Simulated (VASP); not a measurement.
# Pt2W (Immm) in VASP: further runs, part 2 of 2

VASP 6.6.1.

## Step 3: Single point, PBEsol

This run uses another cell than the first one, of 14.91 Å³/atom.

The input, INCAR:

```
PREC = Accurate
ENCUT = 520
EDIFF = 1E-6
ISMEAR = -1
SIGMA = 0.05
LREAL = F
LASPH = T
NELM = 80
ALGO = Fast
ISIF = 2
LWAVE = F
LCHARG = F
GGA = PS
NBANDS = 24
```

The input, KPOINTS:

```
Automatic mesh
0
Gamma
  12 12 12
```

The input, POSCAR:

```
Pt2W
1.0
   -1.3770614982      1.9688992134      4.1253877181
    1.3770614982     -1.9688992134      4.1253877181
    1.3770614982      1.9688992134     -4.1253877181
Pt W
2 1
Direct
    0.3367753000      0.3367753000      0.0000000000
    0.6632247000      0.6632247000      0.0000000000
    0.0000000000      0.0000000000      0.0000000000
```

Potentials or basis: VASP PAW PBE potentials, release 64 (Pt, W_sv).

On the command line:

```
$ cat potpaw_PBE.64/Pt/POTCAR potpaw_PBE.64/W_sv/POTCAR > POTCAR
$ mpirun -np 1 vasp_std > vasp.out
```

OUTCAR:

```text
PREC = Accurate
   ENCUT = 520
   EDIFF = 1E-6
   ISMEAR = -1
   LREAL = F
   LASPH = T
   NELM = 80
   ISIF = 2
   GGA = PS

 ion  position               nearest neighbor table
   1  0.337  0.337  0.000-   2 2.69   3 2.75   3 2.75   3 2.75   3 2.75   3 2.78   2 2.80   2 2.80
                             2 2.80   2 2.80
   2  0.663  0.663  0.000-   1 2.69   3 2.75   3 2.75   3 2.75   3 2.75   3 2.78   1 2.80   1 2.80
                             1 2.80   1 2.80
   3  0.000  0.000  0.000-   2 2.75   2 2.75   2 2.75   1 2.75   2 2.75   1 2.75   1 2.75   1 2.75
                             1 2.78   2 2.78

  LATTYP: Found a body centered orthorhombic cell.
 ALAT       =     2.7541229964
 B/A-ratio  =     1.4297830678
 C/A-ratio  =     2.9957904738

  Lattice vectors:

 A1 = (  -1.3770614982,   1.9688992134,   4.1253877181)
 A2 = (   1.3770614982,  -1.9688992134,   4.1253877181)
 A3 = (   1.3770614982,   1.9688992134,  -4.1253877181)

Analysis of symmetry for initial positions (statically):
=====================================================================
 Subroutine PRICEL returns:
 Original cell was already a primitive cell.

 Routine SETGRP: Setting up the symmetry group for a
 body centered orthorhombic supercell.

 Subroutine GETGRP returns: Found  8 space group operations
 (whereof  8 operations were pure point group operations)
 out of a pool of  8 trial point group operations.

The static configuration has the point symmetry D_2h.

Analysis of symmetry for dynamics (positions and initial velocities):
=====================================================================
 Subroutine PRICEL returns:
 Original cell was already a primitive cell.

 Routine SETGRP: Setting up the symmetry group for a
 body centered orthorhombic supercell.

 Subroutine GETGRP returns: Found  8 space group operations
 (whereof  8 operations were pure point group operations)
 out of a pool of  8 trial point group operations.

The dynamic configuration has the point symmetry D_2h.

 Subroutine INISYM returns: Found  8 space group operations
 (whereof  8 operations are pure point group operations),
 and found     1 'primitive' translations

----------------------------------------------------------------------------------------

                                     Primitive cell

  volume of cell :      44.7406

  direct lattice vectors                    reciprocal lattice vectors
    -1.377061498  1.968899213  4.125387718     0.000000000  0.253949007  0.121200729
     1.377061498 -1.968899213  4.125387718     0.363091990  0.000000000  0.121200729
     1.377061498  1.968899213 -4.125387718     0.363091990  0.253949007  0.000000000

  length of vectors
     4.774063919  4.774063919  4.774063919     0.281388903  0.382786377  0.443086776

  position of ions in fractional coordinates (direct lattice)
     0.336775300  0.336775300  0.000000000
     0.663224700  0.663224700  0.000000000
     0.000000000  0.000000000  0.000000000

  ion indices of the primitive-cell ions
   primitive index   ion index
                 1           1
                 2           2
                 3           3

----------------------------------------------------------------------------------------

 KPOINTS: Automatic mesh

Automatic generation of k-mesh.
 Grid dimensions read from file:
 generate k-points for:   12   12   12

 Generating k-lattice:

  Cartesian coordinates                     Fractional coordinates (reciprocal lattice)
     0.000000000  0.021162417  0.010100061     0.083333333  0.000000000 -0.000000000
     0.030257666  0.000000000  0.010100061     0.000000000  0.083333333  0.000000000
     0.030257666  0.021162417  0.000000000    -0.000000000  0.000000000  0.083333333

  Length of vectors
     0.023449075  0.031898865  0.036923898

  Shift w.r.t. Gamma in fractional coordinates (k-lattice)
     0.000000000  0.000000000  0.000000000

 Subroutine IBZKPT returns following result:
 ===========================================

 Found    280 irreducible k-points:

 Following reciprocal coordinates:
            Coordinates               Weight
  0.000000  0.000000  0.000000      1.000000
  0.083333  0.000000  0.000000      4.000000
  0.166667  0.000000  0.000000      4.000000
  0.250000  0.000000  0.000000      4.000000
  0.333333  0.000000  0.000000      4.000000
  0.416667  0.000000 -0.000000      4.000000
[... 16 lines left out ...]
  0.250000  0.166667 -0.000000      8.000000
  0.333333  0.166667  0.000000      8.000000
 [... further k-points ...]
   k-points           NKPTS =    280   k-points in BZ     NKDIM =    280   number of bands    NBANDS=     24
   number of dos      NEDOS =    301   number of ions     NIONS =      3
   total plane-waves  NPLWV =  46656
   dimension x,y,z NGX =    36 NGY =   36 NGZ =   36
   dimension x,y,z NGXF=    72 NGYF=   72 NGZF=   72
   ions per type =               2   1
   NGX,Y,Z   is equivalent  to a cutoff of  12.54, 12.54, 12.54 a.u.
   NGXF,Y,Z  is equivalent  to a cutoff of  25.07, 25.07, 25.07 a.u.
 SYSTEM =  unknown system
   PREC   = accura    normal or accurate (medium, high low for compatibility)
   ISTART =      0    job   : 0-new  1-cont  2-samecut
   ICHARG =      2    charge: 1-file 2-atom 10-const
   ISPIN  =      1    spin polarized calculation?
   LNONCOLLINEAR =      F non collinear calculations
   LSORBIT =      F    spin-orbit coupling
   LASPH  =      T    aspherical Exc in radial PAW
   ENCUT  =  520.0 eV  38.22 Ry    6.18 a.u.   8.88  8.88  8.88*2*pi/ulx,y,z
   NELM   =     80;   NELMIN=  2; NELMDL= -5     # of ELM steps
   EDIFF  = 0.1E-05   stopping-criterion for ELM
   LREAL  =      F    real-space projection
   EDIFFG = 0.1E-04   stopping-criterion for IOM
   NSW    =      0    number of steps for IOM
   IBRION =     -1    ionic relax: 0-MD 1-quasi-New 2-CG
   NFREE  =      0    steps in history (QN), initial steepest desc. (CG)
   ISIF   =      2    stress and relaxation
   ISYM   =      2    0-nonsym 1-usesym 2-fastsym
   POTIM  = 0.5000    time-step for ionic-motion
   TEBEG  =    0.0;   TEEND  =   0.0 temperature during run
   PSTRESS=    0.0 pullay stress
   NELECT =      34.0000    total number of electrons
   NUPDOWN=      -1.0000    fix difference up-down
   EMIN   =  10.00;   EMAX   =-10.00  energy-range for DOS
   EFERMI =   0.00;   METHOD = LEGACY
   ISMEAR =    -1;   SIGMA  =   0.05  broadening in eV -4-tet -1-fermi 0-gaus
   EFERMI_NEDOS =   21; number of points for ismear=-14 and -15
   IALGO  =     68    algorithm
   IMIX   =      4    mixing-type and parameters
     AMIX     =   0.40;   BMIX     =  1.00
     AMIX_MAG =   1.60;   BMIX_MAG =  1.00
  volume/ion in A,a.u.               =      14.91       100.64
  Fermi-wavevector in a.u.,A,eV,Ry     =   1.493943  2.823142 30.366364  2.231865
  Thomas-Fermi vector in A             =   2.606279
   LORBIT       =      0    0 simple, 1 ext, 2 COOP (PROOUT), +10 PAW based schemes
   GGA     = PS    functional components
   LHFCALC =     F    Hartree Fock is set to
   AEXX    =    0.0000 exact exchange contribution
   IVDW    =     0    specifies the selected vdW correction
   LEPSILON=     F    determine dielectric tensor
   LRPA    =     F    only Hartree local field effects (RPA)
 non-spin polarized calculation
 RMM-DIIS sequential band-by-band and
  energy-cutoff  :      520.00
  volume of cell :       44.74
 maximum number of plane-waves:      1229
   NGX = 17   NGY = 17   NGZ = 17

 number of electron      33.9999999 magnetization

 Free energy of the ion-electron system (eV)
  ---------------------------------------------------
  ext. energy  EPLUGINS =         0.00000000
  ---------------------------------------------------
  free energy    TOTEN  =       -28.85933728 eV

  energy without entropy =      -28.84733995  energy(sigma->0) =      -28.85333861

 E-fermi :  12.0511     XC(G=0): -13.8463

 val. band max:       12.0499783055   @ k =  -0.2500   0.4167  -0.0000
 cond. band min:      12.0533793704   @ k =  -0.3333   0.4167   0.0833
 fundamental gap:      0.0034010649
 Fermi energy:        12.0511278825

 k-point     1 :       0.0000    0.0000    0.0000
  band No.  band energies     occupation
      1     -62.5686      2.00000
      2     -26.8362      2.00000
      3     -26.7879      2.00000
      4     -26.2371      2.00000
      5       1.2940      2.00000
      6       5.5670      2.00000
[... 16 lines left out ...]
     23      21.0343      0.00000
     24      21.4298      0.00000
[... 598 lines left out ...]
      2     -26.8131      2.00000
      3     -26.7791      2.00000
      4     -26.4529      2.00000
      5       3.9754      2.00000
      6       5.0890      2.00000
[... 16 lines left out ...]
     23      19.5715      0.00000
     24      23.2234      0.00000

 [... further k-points ...]
[... 5 lines left out ...]
  --------------------------------------------------------------------------------------
  -------------------------------------------------------------------------------------
  Total        0.5843012      0.1404271      0.3396575      0.0000000      0.0000000      0.0000000
  in kB       20.9240528      5.0287504     12.1632668      0.0000000      0.0000000      0.0000000
  external PRESSURE =      12.7053567 kB  Pullay stress =       0.0000000 kB

 VOLUME and BASIS-vectors are now :
 -----------------------------------------------------------------------------
  energy-cutoff  :      520.00
  volume of cell :       44.74
      direct lattice vectors                 reciprocal lattice vectors
    -1.377061498  1.968899213  4.125387718     0.000000000  0.253949007  0.121200729
     1.377061498 -1.968899213  4.125387718     0.363091990  0.000000000  0.121200729
     1.377061498  1.968899213 -4.125387718     0.363091990  0.253949007  0.000000000

 POSITION                                       TOTAL-FORCE (eV/Angst)
 -----------------------------------------------------------------------------------
      0.00000      0.00000      2.77866        -0.000000     -0.000000     -0.044916
      0.00000      0.00000      5.47212         0.000000     -0.000000      0.044916
      0.00000      0.00000      0.00000        -0.000000      0.000000      0.000000
 -----------------------------------------------------------------------------------
    total drift:                               -0.000000     -0.000000      0.000000

  FREE ENERGIE OF THE ION-ELECTRON SYSTEM (eV)
  ---------------------------------------------------
  free  energy   TOTEN  =       -28.8593372838 eV

  energy  without entropy=      -28.8473399462  energy(sigma->0) =      -28.85333861
```

stdout:

```text
POSCAR found type information on POSCAR PtW
 POSCAR found :  2 types and       3 ions
 scaLAPACK will be used
 -----------------------------------------------------------------------------
|                                                                             |
|                                                                             |
|     You enforced a specific xc type in the INCAR file but a different       |
|     I HOPE YOU KNOW WHAT YOU ARE DOING!                                     |
|                                                                             |
 -----------------------------------------------------------------------------

 LDA part: xc-table for (Slater+PW92), standard interpolation
 POSCAR, INCAR and KPOINTS ok, starting setup
 FFT: planning ... GRIDC
 FFT: planning ... GRID_SOFT
 FFT: planning ... GRID
 WAVECAR not read
 entering main loop
```

Wall time 12 min (1 thread of Intel Xeon 8259CL, shared host); peak memory 0.43 GiB.

Results:

| Property | Result |
| --- | --- |
| Free energy | -28.8593 eV |
| Pressure | 1.3 GPa |
| Largest force | 0.045 eV/Å |
| Band gap on the k mesh | zero (bands 17 and 18 overlap by 2.34 eV) |

Forces in eV/Å, atoms in the order of the input:
```
Pt   0.000  0.000 -0.045
Pt   0.000  0.000  0.045
W    0.000  0.000  0.000
```

Caveat: the PAW data sets were made with another functional, which shifts forces and pressure a little; spin-orbit coupling is left out, which moves the levels of the heavy elements.

## Step 4: Single point, PBEsol

This run uses another cell than the first one, of 15.22 Å³/atom.

Edit INCAR of step 3 so:

```diff
@@ -2,3 +2,3 @@
 ENCUT = 520
-EDIFF = 1E-6
+EDIFF = 1E-7
 ISMEAR = -1
```

KPOINTS is that of step 3.

The input, POSCAR:

```
Pt2W
1.0
   -1.3863662500      1.9822029900      4.1532628050
    1.3863662500     -1.9822029900      4.1532628050
    1.3863662500      1.9822029900     -4.1532628050
Pt W
2 1
Direct
    0.3367753000      0.3367753000      0.0000000000
    0.6632247000      0.6632247000      0.0000000000
    0.0000000000      0.0000000000      0.0000000000
```

On the command line:

```
$ cat potpaw_PBE.64/Pt/POTCAR potpaw_PBE.64/W_sv/POTCAR > POTCAR
$ mpirun -np 1 vasp_std > vasp.out
```

Run time: 13 min. Hardware: 1 thread of Intel Xeon 8259CL, shared host; peak memory 0.44 GiB.

It converged, with:

| Quantity | Value |
| --- | --- |
| Free energy | -28.8486 eV |
| Pressure | -5.1 GPa |
| Band gap on the k mesh | zero (bands 17 and 18 overlap by 2.28 eV) |

Forces in eV/Å, atoms in the order of the input:
```
Pt   0.000  0.000  0.003
Pt   0.000  0.000 -0.003
W    0.000  0.000  0.000
```

Stress tensor (GPa, compression positive):
```
-4.22  0.00  0.00
 0.00 -5.95  0.00
 0.00  0.00 -5.26
```

Levels at points of the mesh, in eV from the Fermi level:
```tsv
k point	band 14	band 15	band 16	band 17	band 18	band 19	band 20	band 21
(0.00, 0.00, 0.00)	-2.50	-2.19	-2.14	-1.31	-0.81	1.45	2.54	3.90
(0.50, 0.00, 0.00)	-2.37	-2.21	-1.68	-1.10	-0.66	0.89	1.61	2.23
(0.00, 0.50, 0.00)	-1.69	0.14	0.43	0.76	1.54	1.66	1.85	2.40
(0.50, 0.50, 0.00)	-2.70	-0.67	-0.66	-0.45	0.63	1.22	3.11	4.84
(0.50, 0.50, 0.50)	-2.23	-2.05	-1.84	-1.00	1.49	1.80	1.84	2.34
```

Caveat: the cell stands under tension; the PAW data sets were made with another functional, which shifts forces and pressure a little; spin-orbit coupling is left out, which moves the levels of the heavy elements.

## Step 5: Single point, PBEsol

This run uses another cell than the first one, of 16.13 Å³/atom.

The input, INCAR:

```
  PREC = Accurate
  ENCUT = 520
  EDIFF = 1E-6
  ISMEAR = -1
  SIGMA = 0.05
  LREAL = False
  LASPH = True
  NELM = 60
  ALGO = Fast
  ISIF = 2
  LWAVE = False
  LCHARG = False
  GGA = PS
  NBANDS = 24
```

KPOINTS is that of step 4.

The input, POSCAR:

```
Pt2W
1.0
   -1.4135568051      2.0210795852      4.2347200109
    1.4135568051     -2.0210795852      4.2347200109
    1.4135568051      2.0210795852     -4.2347200109
Pt W
2 1
Direct
    0.3367753000      0.3367753000      0.0000000000
    0.6632247000      0.6632247000      0.0000000000
    0.0000000000      0.0000000000      0.0000000000
```

On the command line:

```
$ cat potpaw_PBE.64/Pt/POTCAR potpaw_PBE.64/W_sv/POTCAR > POTCAR
$ mpirun -np 1 vasp_std > vasp.out
```

Wall time 12 min (1 thread of Intel Xeon 8259CL, shared host); peak memory 0.45 GiB.

Results (log left out):

* Free energy: -28.6258 eV
* Pressure: -20.2 GPa
* Largest force: 0.125 eV/Å
* Band gap on the k mesh: zero (bands 17 and 18 overlap by 2.10 eV)

Forces on the atoms (eV/Å):
```
Pt   0.000  0.000  0.125
Pt   0.000  0.000 -0.125
W    0.000  0.000  0.000
```

Stress tensor (GPa, compression positive):
```
-19.08   0.00   0.00
  0.00 -21.13   0.00
  0.00   0.00 -20.47
```

Levels at points of the mesh, in eV from the Fermi level:
```
           k point  band 13  band 14  band 15  band 16  band 17  band 18  band 19  band 20  band 21  band 22
(0.00, 0.00, 0.00)    -2.90    -2.32    -2.03    -1.95    -1.24    -0.76     1.36     2.35     3.65     5.71
(0.50, 0.00, 0.00)    -2.89    -2.17    -2.05    -1.59    -1.06    -0.56     0.82     1.46     2.05     2.42
(0.00, 0.50, 0.00)    -1.97    -1.59     0.15     0.35     0.69     1.44     1.49     1.75     2.18     5.34
(0.50, 0.50, 0.00)    -2.50    -2.50    -0.65    -0.56    -0.41     0.57     1.10     2.85     4.51     5.74
(0.50, 0.50, 0.50)    -2.86    -2.07    -1.87    -1.72    -0.97     1.48     1.64     1.66     2.15     2.62
```

Caveat: the cell stands under tension; the PAW data sets were made with another functional, which shifts forces and pressure a little; spin-orbit coupling is left out, which moves the levels of the heavy elements.

## Step 6: The runs side by side

```csv
cell,further INCAR settings,gap on the mesh (eV),pressure (GPa),largest force (eV/Å)
"a = 4.741 Å, angles 146.5, 131.3, 60.4°, 3 atoms",ALGO = Fast; EDIFF = 1e-06; NBANDS = 24,none,8.5,0.10
"a = 4.774 Å, angles 146.5, 131.3, 60.4°, 3 atoms",ALGO = Fast; EDIFF = 1e-06; NBANDS = 24,none,1.3,0.04
"a = 4.806 Å, angles 146.5, 131.3, 60.4°, 3 atoms",ALGO = Fast; EDIFF = 1e-07; NBANDS = 24,none,-5.1,-
"a = 4.901 Å, angles 146.5, 131.3, 60.4°, 3 atoms",ALGO = Fast; EDIFF = 1e-06; NBANDS = 24,none,-20.2,0.13
```

Alike in all rows: task single point; level PBEsol; potentials or basis VASP PAW PBE potentials, release 64 (Pt, W_sv); no spin polarisation; k mesh 12 × 12 × 12; cutoff (eV) 520; smearing fermi-dirac 0.05 eV.

Caveats: the PAW data sets were made with another functional, which shifts forces and pressure a little; spin-orbit coupling is left out, which moves the levels of the heavy elements; the cell stands under tension (at least some runs); the cell stands under pressure (at least some runs).

Absolute energies hang on the potentials; compare differences alone.
